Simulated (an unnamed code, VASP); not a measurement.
# Cs2ZnCl4 (Pnma): VASP beside the unnamed code

Aim: how closely do two programs agree when they are given the same cell, functional and k mesh? Of the first pair: The structure shown is the start of the unnamed-code relaxation below; VASP solves that cell, so the two are compared at the walk's first step.

Method: plane waves, with VASP 6.6.1 beside it; PBEsol, in the unnamed code.

## (1) Set-up

It takes space group Pnma (No. 62, orthorhombic). The conventional cell has a = 9.791 Å, b = 7.413 Å, c = 13.027 Å, α = 90.00°, β = 90.00°, γ = 90.00°. Cs has 11 Cl at 3.60 to 4.24 Å and 1 Zn at 3.95 Å nearest. Nearest to Cs lie 9 Cl at 3.47 to 3.85 Å. Nearest to Zn lie 4 Cl at 2.26 to 2.28 Å. Cl has 1 Zn at 2.26 Å and 5 Cs at 3.52 to 4.24 Å nearest. Nearest to Cl lie 1 Zn at 2.28 Å and 5 Cs at 3.47 to 3.92 Å. Nearest to Cl lie 1 Zn at 2.26 Å and 5 Cs at 3.49 to 4.18 Å. Farther neighbours and most contacts between anions are not listed.

## (2) the unnamed code: relaxation, PBEsol

The unnamed code runs on its default PAW (the set named soft_2) files.

The two programs are compared at the cell with which this relaxation starts, whose forces are those of its first step.

input.yaml reads:

```yaml
crystal:
  lattice:
    - [9.790828, 0.0, 0.0]
    - [0.0, 7.4126436, 0.0]
    - [0.0, 0.0, 13.0270099]
  atoms:
    - { symbol: Cs, position: [0.63663634, 0.75, 0.59493758] }
    - { symbol: Cs, position: [0.36336366, 0.25, 0.40506242] }
    - { symbol: Cs, position: [0.13663634, 0.75, 0.90506242] }
    - { symbol: Cs, position: [0.86336366, 0.25, 0.09493758] }
    - { symbol: Cs, position: [0.98153154, 0.75, 0.32503906] }
    - { symbol: Cs, position: [0.01846846, 0.25, 0.67496094] }
    - { symbol: Cs, position: [0.48153154, 0.75, 0.17496094] }
    - { symbol: Cs, position: [0.51846846, 0.25, 0.82503906] }
    - { symbol: Zn, position: [0.23383685, 0.75, 0.57843241] }
    - { symbol: Zn, position: [0.76616315, 0.25, 0.42156759] }
    - { symbol: Zn, position: [0.73383685, 0.75, 0.92156759] }
    - { symbol: Zn, position: [0.26616315, 0.25, 0.07843241] }
    - { symbol: Cl, position: [0.00388632, 0.75, 0.59497265] }
    - { symbol: Cl, position: [0.99611368, 0.25, 0.40502735] }
    - { symbol: Cl, position: [0.50388632, 0.75, 0.90502735] }
    - { symbol: Cl, position: [0.49611368, 0.25, 0.09497265] }
    - { symbol: Cl, position: [0.31562225, 0.75, 0.41489495] }
    - { symbol: Cl, position: [0.68437775, 0.25, 0.58510505] }
    - { symbol: Cl, position: [0.81562225, 0.75, 0.08510505] }
    - { symbol: Cl, position: [0.18437775, 0.25, 0.91489495] }
    - { symbol: Cl, position: [0.32191402, 0.99907037, 0.65357382] }
    - { symbol: Cl, position: [0.67808598, 0.49907037, 0.34642618] }
    - { symbol: Cl, position: [0.82191402, 0.50092963, 0.84642618] }
    - { symbol: Cl, position: [0.17808598, 0.00092963, 0.15357382] }
    - { symbol: Cl, position: [0.67808598, 0.00092963, 0.34642618] }
    - { symbol: Cl, position: [0.32191402, 0.50092963, 0.65357382] }
    - { symbol: Cl, position: [0.17808598, 0.49907037, 0.15357382] }
    - { symbol: Cl, position: [0.82191402, 0.99907037, 0.84642618] }
basis:
  ecutwfc: 420
  xc_grid: 2
hamiltonian:
  xc: pbesol
kpoints:
  mp_grid: { grid: [3, 4, 2] }
scf:
  occupations: { method: fermi_dirac, width: 0.01 }
  max_iter: 150
output:
  forces: true
  stress: true
relax:
  f_tol: 0.01
  max_steps: 60
  cell: {}
checkpoint:
  write: "../pbesol.run"
  compress: false
  write_wavefunctions: false
  write_every: 100000
```

Launch:

```
> dft run input.yaml --threads 4 --pin off --max-ram 5652MiB --backend cpu --events-out ev --progress --plain --runs-dir out
```

Numbers of over 12 decimals in the logs are rounded to 6 here.

What it wrote:

```text
Engine: dft, aarch64-unknown-linux-gnu
Pseudopotentials: kind: paw
Pseudopotential: Cs, paw, valence charge 9, recommended cutoff 420 eV (normal), Cs.paw
Pseudopotential: Zn, paw, valence charge 12, recommended cutoff 420 eV (normal), Zn.paw
Pseudopotential: Cl, paw, valence charge 7, recommended cutoff 420 eV (normal), Cl.paw
Functional definition: PBEsol
  exchange = pbesol_x
  correlation = pbesol_c
Crystal: 28 atoms, lattice volume = 945.447 Å³
Basis set: ecut = 420 eV, 18447 PW (Γ), exchange–correlation on 144×100×180 points (8 copies of the dense FFT grid, shifted against one another)
Bands: 144, of which v1, the nominal top of the filled ones, is band 116 counted from 1 (115 counted from 0)
Symmetry: 8 space group operations
Space group: Pnma (ITA 62), of the structure as read, at distance tolerance 9.8e-5 Å
k-points: 12 of 24
Non-local potential: Cs, projectors of the file, l = 0: 3, l = 1: 2, l = 2: 2, l = 3: 2
Non-local potential: Zn, projectors of the file, l = 0: 2, l = 1: 2, l = 2: 3, l = 3: 1
Non-local potential: Cl, projectors of the file, l = 0: 2, l = 1: 2, l = 2: 2
PAW form: soft (Blöchl's): semilocal exchange-correlation on the pseudo side does not see the compensation charge
PAW frozen core: Cs, regenerated for the run's functional, and the local potential with it (the file was generated under x = pbe(κ = 0.804, μ = 0.219515), c = pbe(β = 0.066725))
PAW frozen core: Zn, regenerated for the run's functional, and the local potential with it (the file was generated under x = pbe(κ = 0.804, μ = 0.219515), c = pbe(β = 0.066725))
PAW frozen core: Cl, regenerated for the run's functional, and the local potential with it (the file was generated under x = pbe(κ = 0.804, μ = 0.219515), c = pbe(β = 0.066725))
PAW one-centre angular grid: Cs, 194 points (default); XC on 64 Gauss nodes
PAW one-centre angular grid: Zn, 590 points (default); XC on 64 Gauss nodes
PAW one-centre angular grid: Cl, 110 points (default); XC on 64 Gauss nodes
Initial density: superposition of atomic densities (neutral atoms: chi_scale 0, normalization atom), corrected by the library's trained network
Initial wavefunctions: pseudopotential atomic-orbital guess
Functional: x = pbesol(κ = 0.804, μ = 0.123457), c = pbesol(β = 0.046)
SCF iter   1: F=—  HF=-74830.553620 eV  |F-HF|=—  |Δ(HF+E_count)|=         —  Δρ=3.47e-3  dr2=1.41e-1  ethr=1.77e-3  ⟨swp⟩=8.1  Hψ=8409  notcnv=0  defer=80
preconditioner: auto → Resta (q_TF=auto, 2.159 Å⁻¹)  ε∞=3.4  [insulator: Δε(μ)=4.506 eV  Ē_g=11.373 eV  σ=0.010 eV  W_gap=1.00  n_scr=170 (ndim 8)  ℏωp=17.7 eV  f_vac=0.066  D(μ)=0.00/eV (n_scr^D=0)  ε∞_Penn≈3.4]
SCF iter   2: F=—  HF=-74830.512455 eV  |F-HF|=—  |Δ(HF+E_count)|=   4.12e-2  Δρ=1.11e-3  dr2=1.66e-2  ethr=6.09e-5  ⟨swp⟩=2.1  Hψ=3335  notcnv=0  defer=288
SCF iter   3: F=—  HF=-74830.510723 eV  |F-HF|=—  |Δ(HF+E_count)|=   1.73e-3  Δρ=7.56e-4  dr2=3.65e-3  ethr=7.15e-6  ⟨swp⟩=2.0  Hψ=2383  notcnv=0  defer=288
SCF iter   4: F=—  HF=-74830.509866 eV  |F-HF|=—  |Δ(HF+E_count)|=   8.57e-4  Δρ=2.46e-4  dr2=4.96e-4  ethr=1.57e-6  ⟨swp⟩=2.0  Hψ=2300  notcnv=0  defer=288
SCF iter   5: F=—  HF=-74830.510099 eV  |F-HF|=—  |Δ(HF+E_count)|=   2.33e-4  Δρ=4.92e-5  dr2=2.79e-5  ethr=2.14e-7  ⟨swp⟩=2.0  Hψ=2314  notcnv=0  defer=288
SCF iter   6: F=—  HF=-74830.509838 eV  |F-HF|=—  |Δ(HF+E_count)|=   2.60e-4  Δρ=1.43e-5  dr2=2.04e-6  ethr=1.20e-8  ⟨swp⟩=2.0  Hψ=2736  notcnv=0  defer=288
SCF iter   7: F=-74830.509841 eV  HF=-74830.509841 eV  |F-HF|=1.71e-7  |Δ(HF+E_count)|=   2.78e-6  Δρ=2.63e-6  dr2=8.83e-8  ethr=4.31e-11  ⟨swp⟩=3.0  Hψ=6814  notcnv=0
SCF 1 converged in 7 iterations: F = -74830.509841 eV  dr2 = 8.83e-8
  greatest PAW one-centre occupation: 0.985 electrons in one spin orbital (limit 2), on the Zn atom at site 11 (counted from 0), in its partial waves of l = 2
relax step   1: F+E_penalty+E_count = -74830.50984140 eV  Δ(F+E_penalty+E_count) = +0.000e0 eV  max|allowed force component| = 9.477e-2 eV/Å  Δτ_max = 0.0000 Å  P = -0.590 GPa  Ω = 945.447 Å³  (7 SCF iters, dr2 threshold 1.00e-7 eV, accepted)
[...]
relax step   6: F+E_penalty+E_count = -74830.58515576 eV  Δ(F+E_penalty+E_count) = -2.753e-4 eV  max|allowed force component| = 5.512e-3 eV/Å  Δτ_max = 0.0128 Å  P = -0.002 GPa  Ω = 909.857 Å³  energy of the carried Pulay correction = +2.780e-3 eV  (8 SCF iters, accepted)
[...]
relax step   7: F+E_penalty+E_count = -74830.58249899 eV  Δ(F+E_penalty+E_count) = +2.657e-3 eV  max|allowed force component| = 5.316e-3 eV/Å  Δτ_max = 0.0000 Å  P = -0.003 GPa  Ω = 909.857 Å³  stress off target by 1.25e-2 GPa  SCF on the basis re-selected at this cell (its energy is not comparable with the rows above)  (6 SCF iters)
basis re-selected at this cell: Δ(F+E_penalty+E_count) = +2.657e-3 eV, ΔP = -0.001 GPa vs the last step (what re-selecting the basis moved, of the pressure what is left beyond the Pulay correction that the steps carried, after the strain that the cell walked since its last selection, with what the two solves' SCF thresholds leave and, on support functions, any second-order correction that the steps lacked; it is no m [...]
SCF converged after 6 iterations
Free energy (F): -74830.582499 eV
Harris-Foulkes:  -74830.582499 eV  (|F-HF|=1.46e-11)
Internal energy: -74830.582499 eV  (E = F + TS)
E sigma→0 (E₀):  -74830.582499 eV
Fermi energy:    4.240608 eV
--- Per-component energies (eV) ---
  E_band       = -841.993254
  E_kinetic    = 4241.822891
  E_local      = -16228.506812  (includes V_loc(G=0)·N_el)
  E_nonlocal   = 3185.765023
  E_hartree    = 6427.288358
  E_xc         = -3622.129658
  E_vxc        = -3164.087520  (∫ρ·V_xc dr)
  E_paw        = -57310.428874  (= ΣΔE_a)
  E_vpaw       = -1731.563579  (= ΣTr[D̂ρ^β])
  E_aug_tail   = 0.000019  (compensation charges beyond the density's cutoff)
  E_ewald      = -11529.991060
  E_core_change = 5.597614  (= ΣΔE_core)
  E_smearing   = -0.000000  (= −TS)
  E_closure    = -0.000000  (closes the sum)
  Σ components = -74830.582499   (vs F -74830.582499, Δ=0.00e0)
--- Forces (eV/Å), atoms counted from 1 ---
  atom   1  Cs     0.00498243    -0.00000000     0.00260266
  atom   2  Cs    -0.00498243    -0.00000000    -0.00260266
  atom   3  Cs     0.00498243    -0.00000000    -0.00260266
  atom   4  Cs    -0.00498243    -0.00000000     0.00260266
  atom   5  Cs    -0.00305751    -0.00000000     0.00011179
  atom   6  Cs     0.00305751     0.00000000    -0.00011179
  atom   7  Cs    -0.00305751    -0.00000000    -0.00011179
  atom   8  Cs     0.00305751     0.00000000     0.00011179
  atom   9  Zn     0.00072229     0.00000000     0.00057069
  atom  10  Zn    -0.00072229     0.00000000    -0.00057069
  atom  11  Zn     0.00072229     0.00000000    -0.00057069
  atom  12  Zn    -0.00072229     0.00000000     0.00057069
  atom  13  Cl    -0.00327097     0.00000000    -0.00173461
  atom  14  Cl     0.00327097     0.00000000     0.00173461
  atom  15  Cl    -0.00327097     0.00000000     0.00173461
  atom  16  Cl     0.00327097     0.00000000    -0.00173461
  atom  17  Cl     0.00151436    -0.00000000     0.00531556
  atom  18  Cl    -0.00151436    -0.00000000    -0.00531556
  atom  19  Cl     0.00151436    -0.00000000    -0.00531556
  atom  20  Cl    -0.00151436    -0.00000000     0.00531556
  atom  21  Cl     0.00130134    -0.00287052    -0.00330574
  atom  22  Cl    -0.00130134    -0.00287052     0.00330574
  atom  23  Cl     0.00130134     0.00287052     0.00330574
  atom  24  Cl    -0.00130134     0.00287052    -0.00330574
  atom  25  Cl    -0.00130134     0.00287052     0.00330574
  atom  26  Cl     0.00130134     0.00287052    -0.00330574
  atom  27  Cl    -0.00130134    -0.00287052    -0.00330574
  atom  28  Cl     0.00130134    -0.00287052     0.00330574
  max |Σ_I F_I| component: 3.04e-18 eV/Å
--- Stress (GPa, compression-positive) ---
        0.010940       0.000000       0.000000
        0.000000      -0.012467       0.000000
        0.000000       0.000000      -0.007778
  P = ⅓ Tr σ = -0.0031 GPa (-0.031 kbar)
--- Relaxed structure (6 steps of the walk, 6 accepted, 1 SCFs on fresh bases) ---
  F+E_penalty+E_count = -74830.58249899 eV   max|allowed force component| = 5.316e-3 eV/Å   (the final SCF, on the basis selected at the relaxed cell)
  cell:  # Å, volume = 909.8572 Å³
    - [9.674599, 0.0, 0.0]
    - [0.0, 7.283866, 0.0]
    - [0.0, 0.0, 12.911548]
  atoms:
    - { symbol: Cs, position: [0.635384, 0.750000, 0.590743] }
    - { symbol: Cs, position: [0.364616, 0.25, 0.409257] }
    - { symbol: Cs, position: [0.135384, 0.750000, 0.909257] }
    - { symbol: Cs, position: [0.864616, 0.25, 0.090743] }
    - { symbol: Cs, position: [0.978290, 0.750000, 0.326777] }
    - { symbol: Cs, position: [0.021710, 0.25, 0.673223] }
    - { symbol: Cs, position: [0.478290, 0.750000, 0.173223] }
    - { symbol: Cs, position: [0.521710, 0.25, 0.826777] }
    - { symbol: Zn, position: [0.235117, 0.750000, 0.577785] }
    - { symbol: Zn, position: [0.764883, 0.25, 0.422215] }
    - { symbol: Zn, position: [0.735117, 0.750000, 0.922215] }
    - { symbol: Zn, position: [0.264883, 0.25, 0.077785] }
    - { symbol: Cl, position: [0.00430901, 0.750000, 0.597173] }
    - { symbol: Cl, position: [0.995691, 0.25, 0.402827] }
    - { symbol: Cl, position: [0.504309, 0.750000, 0.902827] }
    - { symbol: Cl, position: [0.495691, 0.25, 0.097173] }
    - { symbol: Cl, position: [0.311635, 0.750000, 0.411946] }
    - { symbol: Cl, position: [0.688365, 0.25, 0.588054] }
    - { symbol: Cl, position: [0.811635, 0.750000, 0.088054] }
    - { symbol: Cl, position: [0.188365, 0.25, 0.911946] }
    - { symbol: Cl, position: [0.327111, 1.002491, 0.651228] }
    - { symbol: Cl, position: [0.672889, 0.502491, 0.348772] }
    - { symbol: Cl, position: [0.827111, 0.497509, 0.848772] }
    - { symbol: Cl, position: [0.172889, -0.00249143, 0.151228] }
    - { symbol: Cl, position: [0.672889, -0.00249143, 0.348772] }
    - { symbol: Cl, position: [0.327111, 0.497509, 0.651228] }
    - { symbol: Cl, position: [0.172889, 0.502491, 0.151228] }
    - { symbol: Cl, position: [0.827111, 1.002491, 0.848772] }
```

Wall time 4.5 min (4 threads of Arm Neoverse V1, shared host).

Reading the cycles: dr2 is the Hartree energy of the density residual (eV), the measure of convergence; HF is the Harris–Foulkes estimate of the energy, which meets the free energy F at convergence.

(Part 1 of 3 ends here.)

[Lines on the potential files, build, host, timing and source positions are cut from VASP's logs without a mark.]

[Logs are printed without paths, hosts, clocks, repeated set-up lines and the standing remarks that a program may print on its own settings, such as how far it seeks lower states.]

[Hosts, paths, dates, database ids (printed as entryN), source tags and the programs' standing remarks are cut or masked in the printed files.]

[VASP runs that did not converge can be left out without a line of their own.]
